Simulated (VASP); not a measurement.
# KBF4 (Pnma) in VASP: electric field gradients with r2SCAN

Aim: the electric field gradients of KBF4 with r2SCAN.

Program: VASP 6.6.1. These are calculated values, not measurements. Logs are shortened: lines on timing, memory, paths and dates and some standing lists are left out, and cuts for length are marked.

## Step 1: The crystal as given

Symmetry: Pnma, No. 62, orthorhombic system. The conventional cell has a = 8.534 Å, b = 5.362 Å, c = 6.941 Å, α = 90.00°, β = 90.00°, γ = 90.00°. K (site symmetry m) has 10 F at 2.68 to 3.00 Å as nearest neighbours. B (site symmetry m) is surrounded by 4 F at 1.40 to 1.41 Å. F (site symmetry 1) has 1 B at 1.41 Å as nearest neighbours. F (site symmetry m) has 1 B at 1.40 Å as nearest neighbours. F (site symmetry m) is surrounded by 1 B at 1.40 Å.

The cell comes from a database or a generator and needn't be the stable form of this composition.

## Step 2: Electric field gradients, r2SCAN

POSCAR

```
KBF4
1.0
    8.5337477000      0.0000000000      0.0000000000
    0.0000000000      5.3624035000      0.0000000000
    0.0000000000      0.0000000000      6.9410192400
K B F
4 4 16
Direct
    0.6830511200      0.2500000000      0.3412637300
    0.3169488800      0.7500000000      0.6587362700
    0.8169488800      0.7500000000      0.8412637300
    0.1830511200      0.2500000000      0.1587362700
    0.0637042400      0.2500000000      0.6891190100
    0.5637042400      0.2500000000      0.8108809900
    0.4362957600      0.7500000000      0.1891190100
    0.9362957600      0.7500000000      0.3108809900
    0.4219736500      0.5362851100      0.3071335900
    0.9219736500      0.9637148900      0.1928664100
    0.0780263500      0.4637148900      0.8071335900
    0.5780263500      0.0362851100      0.6928664100
    0.9167127900      0.2500000000      0.6001159000
    0.0832872100      0.7500000000      0.3998841000
    0.5832872100      0.7500000000      0.1001159000
    0.4167127900      0.2500000000      0.8998841000
    0.1846954700      0.2500000000      0.5522555600
    0.8153045300      0.7500000000      0.4477444400
    0.3153045300      0.7500000000      0.0522555600
    0.6846954700      0.2500000000      0.9477444400
    0.0780263500      0.0362851100      0.8071335900
    0.9219736500      0.5362851100      0.1928664100
    0.4219736500      0.9637148900      0.3071335900
    0.5780263500      0.4637148900      0.6928664100
```

INCAR.step1

```
SYSTEM = KBF4
PREC = Accurate
ENCUT = 520
ISMEAR = -1
SIGMA = 0.02
LREAL = Auto
LASPH = .TRUE.
NELM = 100
NBANDS = 98
GGA = PE
ALGO = Normal
EDIFF = 1E-4
LWAVE = .TRUE.
LCHARG = .FALSE.
```

INCAR.step2

```
SYSTEM = KBF4
PREC = Accurate
ENCUT = 520
EDIFF = 1E-8
ISMEAR = -1
SIGMA = 0.02
LREAL = Auto
LASPH = .TRUE.
NELM = 100
ALGO = Normal
ISIF = 2
LWAVE = .FALSE.
LCHARG = .FALSE.
METAGGA = R2SCAN
LMIXTAU = .TRUE.
LEFG = .TRUE.
NBANDS = 98
ISTART = 1
```

KPOINTS

```
regular mesh
0
G
  3 4 3
  0 0 0
```

Potentials or basis: VASP PAW PBE potentials, release 64 (K_sv, B, F).

Started as:

```
cat potpaw_PBE.64/K_sv/POTCAR potpaw_PBE.64/B/POTCAR potpaw_PBE.64/F/POTCAR > POTCAR
cp INCAR.step1 INCAR
mpirun -np 1 vasp_std > vasp.out
cp INCAR.step2 INCAR
mpirun -np 1 vasp_std > vasp.out
```

OUTCAR:

```text
SYSTEM = KBF4
   PREC = Accurate
   ENCUT = 520
   EDIFF = 1E-8
   ISMEAR = -1
   LREAL = Auto
   LASPH = .TRUE.
   NELM = 100
   ISIF = 2
   METAGGA = R2SCAN
   ISTART = 1

 ion  position               nearest neighbor table
   1  0.683  0.250  0.341-  13 2.68   9 2.72  23 2.72  20 2.73  22 2.75  10 2.75  12 2.84  24 2.84

   2  0.317  0.750  0.659-  14 2.68  12 2.72  24 2.72  19 2.73  21 2.75  11 2.75  23 2.84   9 2.84

   3  0.817  0.750  0.841-  15 2.68  11 2.72  21 2.72  18 2.73  12 2.75  24 2.75  22 2.84  10 2.84
[... 9 lines left out ...]
  11  0.078  0.464  0.807-   5 1.41   3 2.72   2 2.75   4 2.84
  12  0.578  0.036  0.693-   6 1.41   2 2.72   3 2.75   1 2.84
  13  0.917  0.250  0.600-   5 1.40   1 2.68
  14  0.083  0.750  0.400-   8 1.40   2 2.68
  15  0.583  0.750  0.100-   7 1.40   3 2.68
  16  0.417  0.250  0.900-   6 1.40   4 2.68
  17  0.185  0.250  0.552-   5 1.40   4 2.73
  18  0.815  0.750  0.448-   8 1.40   3 2.73
  19  0.315  0.750  0.052-   7 1.40   2 2.73
  20  0.685  0.250  0.948-   6 1.40   1 2.73
  21  0.078  0.036  0.807-   5 1.41   3 2.72   2 2.75   4 2.84
  22  0.922  0.536  0.193-   8 1.41   4 2.72   1 2.75   3 2.84
  23  0.422  0.964  0.307-   7 1.41   1 2.72   4 2.75   2 2.84
  24  0.578  0.464  0.693-   6 1.41   2 2.72   3 2.75   1 2.84

  LATTYP: Found a simple orthorhombic cell.
 ALAT       =     5.3624035000
 B/A-ratio  =     1.2943858551
 C/A-ratio  =     1.5914035003

  Lattice vectors:

 A1 = (   0.0000000000,   5.3624035000,   0.0000000000)
 A2 = (   0.0000000000,   0.0000000000,   6.9410192400)
 A3 = (   8.5337477000,   0.0000000000,   0.0000000000)

Analysis of symmetry for initial positions (statically):
=====================================================================
 Subroutine PRICEL returns:
 Original cell was already a primitive cell.

 Routine SETGRP: Setting up the symmetry group for a
 simple orthorhombic supercell.

 Subroutine GETGRP returns: Found  8 space group operations
 (whereof  2 operations were pure point group operations)
 out of a pool of  8 trial point group operations.

The static configuration has the point symmetry S_2 .
[... 1340 lines left out ...]
     92       9.3884      0.00000
 [bands above 92 left out]

------------------------ aborting loop because EDIFF is reached ----------------------------------------

  FORCE on cell =-STRESS in cart. coord.  units (eV):
  Direction    XX          YY          ZZ          XY          YZ          ZX
  --------------------------------------------------------------------------------------
  -------------------------------------------------------------------------------------
  Total        0.4202258      0.2913615      0.2246990      0.0000000      0.0000000      0.0000000
  in kB        2.1196820      1.4696711      1.1334155      0.0000000      0.0000000      0.0000000
  external PRESSURE =       1.5742562 kB  Pullay stress =       0.0000000 kB

 VOLUME and BASIS-vectors are now :
 -----------------------------------------------------------------------------
  energy-cutoff  :      520.00
  volume of cell :      317.63
      direct lattice vectors                 reciprocal lattice vectors
     8.533747700  0.000000000  0.000000000     0.117181810  0.000000000  0.000000000
     0.000000000  5.362403500  0.000000000     0.000000000  0.186483542  0.000000000
     0.000000000  0.000000000  6.941019240     0.000000000  0.000000000  0.144071060

 POSITION                                       TOTAL-FORCE (eV/Angst)
 -----------------------------------------------------------------------------------
      5.82899      1.34060      2.36872        -0.000900      0.000000     -0.002051
      2.70476      4.02180      4.57230         0.000900      0.000000      0.002051
      6.97164      4.02180      5.83923         0.000900      0.000000     -0.002051
      1.56211      1.34060      1.10179        -0.000900      0.000000      0.002051
      0.54364      1.34060      4.78319        -0.004835      0.000000      0.006930
      4.81051      1.34060      5.62834        -0.004835      0.000000     -0.006930
[... 16 lines left out ...]
      3.60102      5.16783      2.13182        -0.014808      0.010713      0.000540
      4.93273      2.48663      4.80920         0.014808      0.010713     -0.000540
 -----------------------------------------------------------------------------------
    total drift:                                0.000000      0.000000      0.000000

  FREE ENERGIE OF THE ION-ELECTRON SYSTEM (eV)
  ---------------------------------------------------
  free  energy   TOTEN  =      -180.3119726347 eV

  energy  without entropy=     -180.3119726347  energy(sigma->0) =     -180.31197263

 Electric field gradients (V/A^2)
---------------------------------------------------------------------
 ion       V_xx      V_yy      V_zz      V_xy      V_xz      V_yz
---------------------------------------------------------------------
   1      -7.949     9.084    -1.136    -0.000     1.518    -0.000
   2      -7.949     9.084    -1.136     0.000     1.518    -0.000
   3      -7.949     9.084    -1.136    -0.000    -1.518     0.000
   4      -7.949     9.084    -1.136    -0.000    -1.518     0.000
   5      -1.544     1.409     0.135     0.000     0.064    -0.000
   6      -1.544     1.409     0.135    -0.000    -0.064     0.000
[... 16 lines left out ...]
  23     -68.372    68.006     0.366   -13.884   -10.727    97.459
  24     -68.372    68.006     0.366    13.884   -10.727   -97.459
---------------------------------------------------------------------

 Electric field gradients after diagonalization (V/A^2)
 (convention: |V_zz| > |V_xx| > |V_yy|)
----------------------------------------------------------------------
 ion       V_xx      V_yy      V_zz     asymmetry (V_yy - V_xx)/ V_zz
----------------------------------------------------------------------
   1      -8.271    -0.813     9.084       0.821
   2      -8.271    -0.813     9.084       0.821
   3      -8.271    -0.813     9.084       0.821
   4      -8.271    -0.813     9.084       0.821
   5       1.409     0.138    -1.547       0.822
   6       1.409     0.138    -1.547       0.822
[... 16 lines left out ...]
  23     -70.232   -68.597   138.830       0.012
  24     -70.232   -68.597   138.830       0.012
----------------------------------------------------------------------

           NMR quadrupolar parameters

 Cq : quadrupolar parameter    Cq=e*Q*V_zz/h
 eta: asymmetry parameters     (V_yy - V_xx)/ V_zz
 Q  : nuclear electric quadrupole moment in mb (millibarn)
----------------------------------------------------------------------
 ion       Cq(MHz)       eta       Q (mb)
----------------------------------------------------------------------
   1       0.022       0.821       1.000
   2       0.022       0.821       1.000
   3       0.022       0.821       1.000
   4       0.022       0.821       1.000
   5      -0.004       0.822       1.000
   6      -0.004       0.822       1.000
[... 16 lines left out ...]
  23       0.336       0.012       1.000
  24       0.336       0.012       1.000
----------------------------------------------------------------------
```

OSZICAR.step1:

```text
N       E                     dE             d eps       ncg     rms          rms(c)
DAV:   1     0.136990061707E+04    0.13699E+04   -0.89824E+04  2376   0.159E+03
DAV:   2    -0.448719295123E+02   -0.14148E+04   -0.13823E+04  2736   0.429E+02
DAV:   3    -0.134877066252E+03   -0.90005E+02   -0.89658E+02  2864   0.111E+02
DAV:   4    -0.139023301954E+03   -0.41462E+01   -0.41390E+01  3792   0.190E+01
DAV:   5    -0.139090290159E+03   -0.66988E-01   -0.66956E-01  3240   0.267E+00    0.193E+01
DAV:   6    -0.131880988074E+03    0.72093E+01   -0.30786E+01  2904   0.200E+01    0.813E+00
DAV:   7    -0.131909245516E+03   -0.28257E-01   -0.13261E+00  2952   0.378E+00    0.487E+00
DAV:   8    -0.131971080437E+03   -0.61835E-01   -0.37050E-01  2760   0.236E+00    0.734E-01
DAV:   9    -0.131968247222E+03    0.28332E-02   -0.93278E-02  2872   0.104E+00    0.285E-01
DAV:  10    -0.131970442957E+03   -0.21957E-02   -0.11278E-02  3232   0.385E-01    0.126E-01
DAV:  11    -0.131970643658E+03   -0.20070E-03   -0.15450E-03  2632   0.163E-01    0.782E-02
DAV:  12    -0.131970732952E+03   -0.89294E-04   -0.68704E-04  2296   0.108E-01
   1 F= -.13197073E+03 E0= -.13197073E+03  d E =-.303120E-10
```

It took 37 min on 1 thread of Intel Xeon Platinum 8175M at 2.50GHz (Skylake/Cascade Lake), shared host; peak memory 0.52 GiB.

Results:

| Property | Result |
| --- | --- |
| Free energy | -180.3120 eV |
| Pressure | 0.2 GPa |
| Largest force | 0.018 eV/Å |
| Band gap on the k mesh | 9.28 eV, indirect (least direct gap 9.33 eV) |

Forces on the atoms (eV/Å):
```
K   -0.001  0.000 -0.002
K    0.001  0.000  0.002
K    0.001  0.000 -0.002
K   -0.001  0.000  0.002
B   -0.005  0.000  0.007
B   -0.005  0.000 -0.007
B    0.005  0.000  0.007
B    0.005  0.000 -0.007
F   -0.015 -0.011  0.001
F   -0.015  0.011 -0.001
F    0.015  0.011  0.001
F    0.015 -0.011 -0.001
F    0.006  0.000 -0.008
F   -0.006  0.000  0.008
F   -0.006  0.000 -0.008
F    0.006  0.000  0.008
F    0.017  0.000  0.004
F   -0.017  0.000 -0.004
F   -0.017  0.000  0.004
F    0.017  0.000 -0.004
F    0.015 -0.011  0.001
F   -0.015 -0.011 -0.001
F   -0.015  0.011  0.001
F    0.015  0.011 -0.001
```

Stress tensor (GPa, compression positive):
```
0.21 0.00 0.00
0.00 0.15 0.00
0.00 0.00 0.11
```

Electric field gradients, principal values (V/Å²):
```tsv
atom	Vxx	Vyy	Vzz
1 K	-0.813	-8.271	9.084
2 K	-0.813	-8.271	9.084
3 K	-0.813	-8.271	9.084
4 K	-0.813	-8.271	9.084
5 B	0.138	1.409	-1.547
6 B	0.138	1.409	-1.547
7 B	0.138	1.409	-1.547
8 B	0.138	1.409	-1.547
9 F	-68.597	-70.232	138.830
10 F	-68.597	-70.232	138.830
11 F	-68.597	-70.232	138.830
12 F	-68.597	-70.232	138.830
13 F	-72.191	-73.076	145.267
14 F	-72.191	-73.076	145.267
15 F	-72.191	-73.076	145.267
16 F	-72.191	-73.076	145.267
17 F	-70.952	-71.557	142.509
18 F	-70.952	-71.557	142.509
19 F	-70.952	-71.557	142.509
20 F	-70.952	-71.557	142.509
21 F	-68.597	-70.232	138.830
22 F	-68.597	-70.232	138.830
23 F	-68.597	-70.232	138.830
24 F	-68.597	-70.232	138.830
```

Caveat: the PAW data sets were made with another functional, which shifts forces and pressure a little; an odd mesh through Γ misses points on the zone boundary, where band edges often lie. r2SCAN opens gaps a little over a GGA but as a rule still falls short of measured ones.
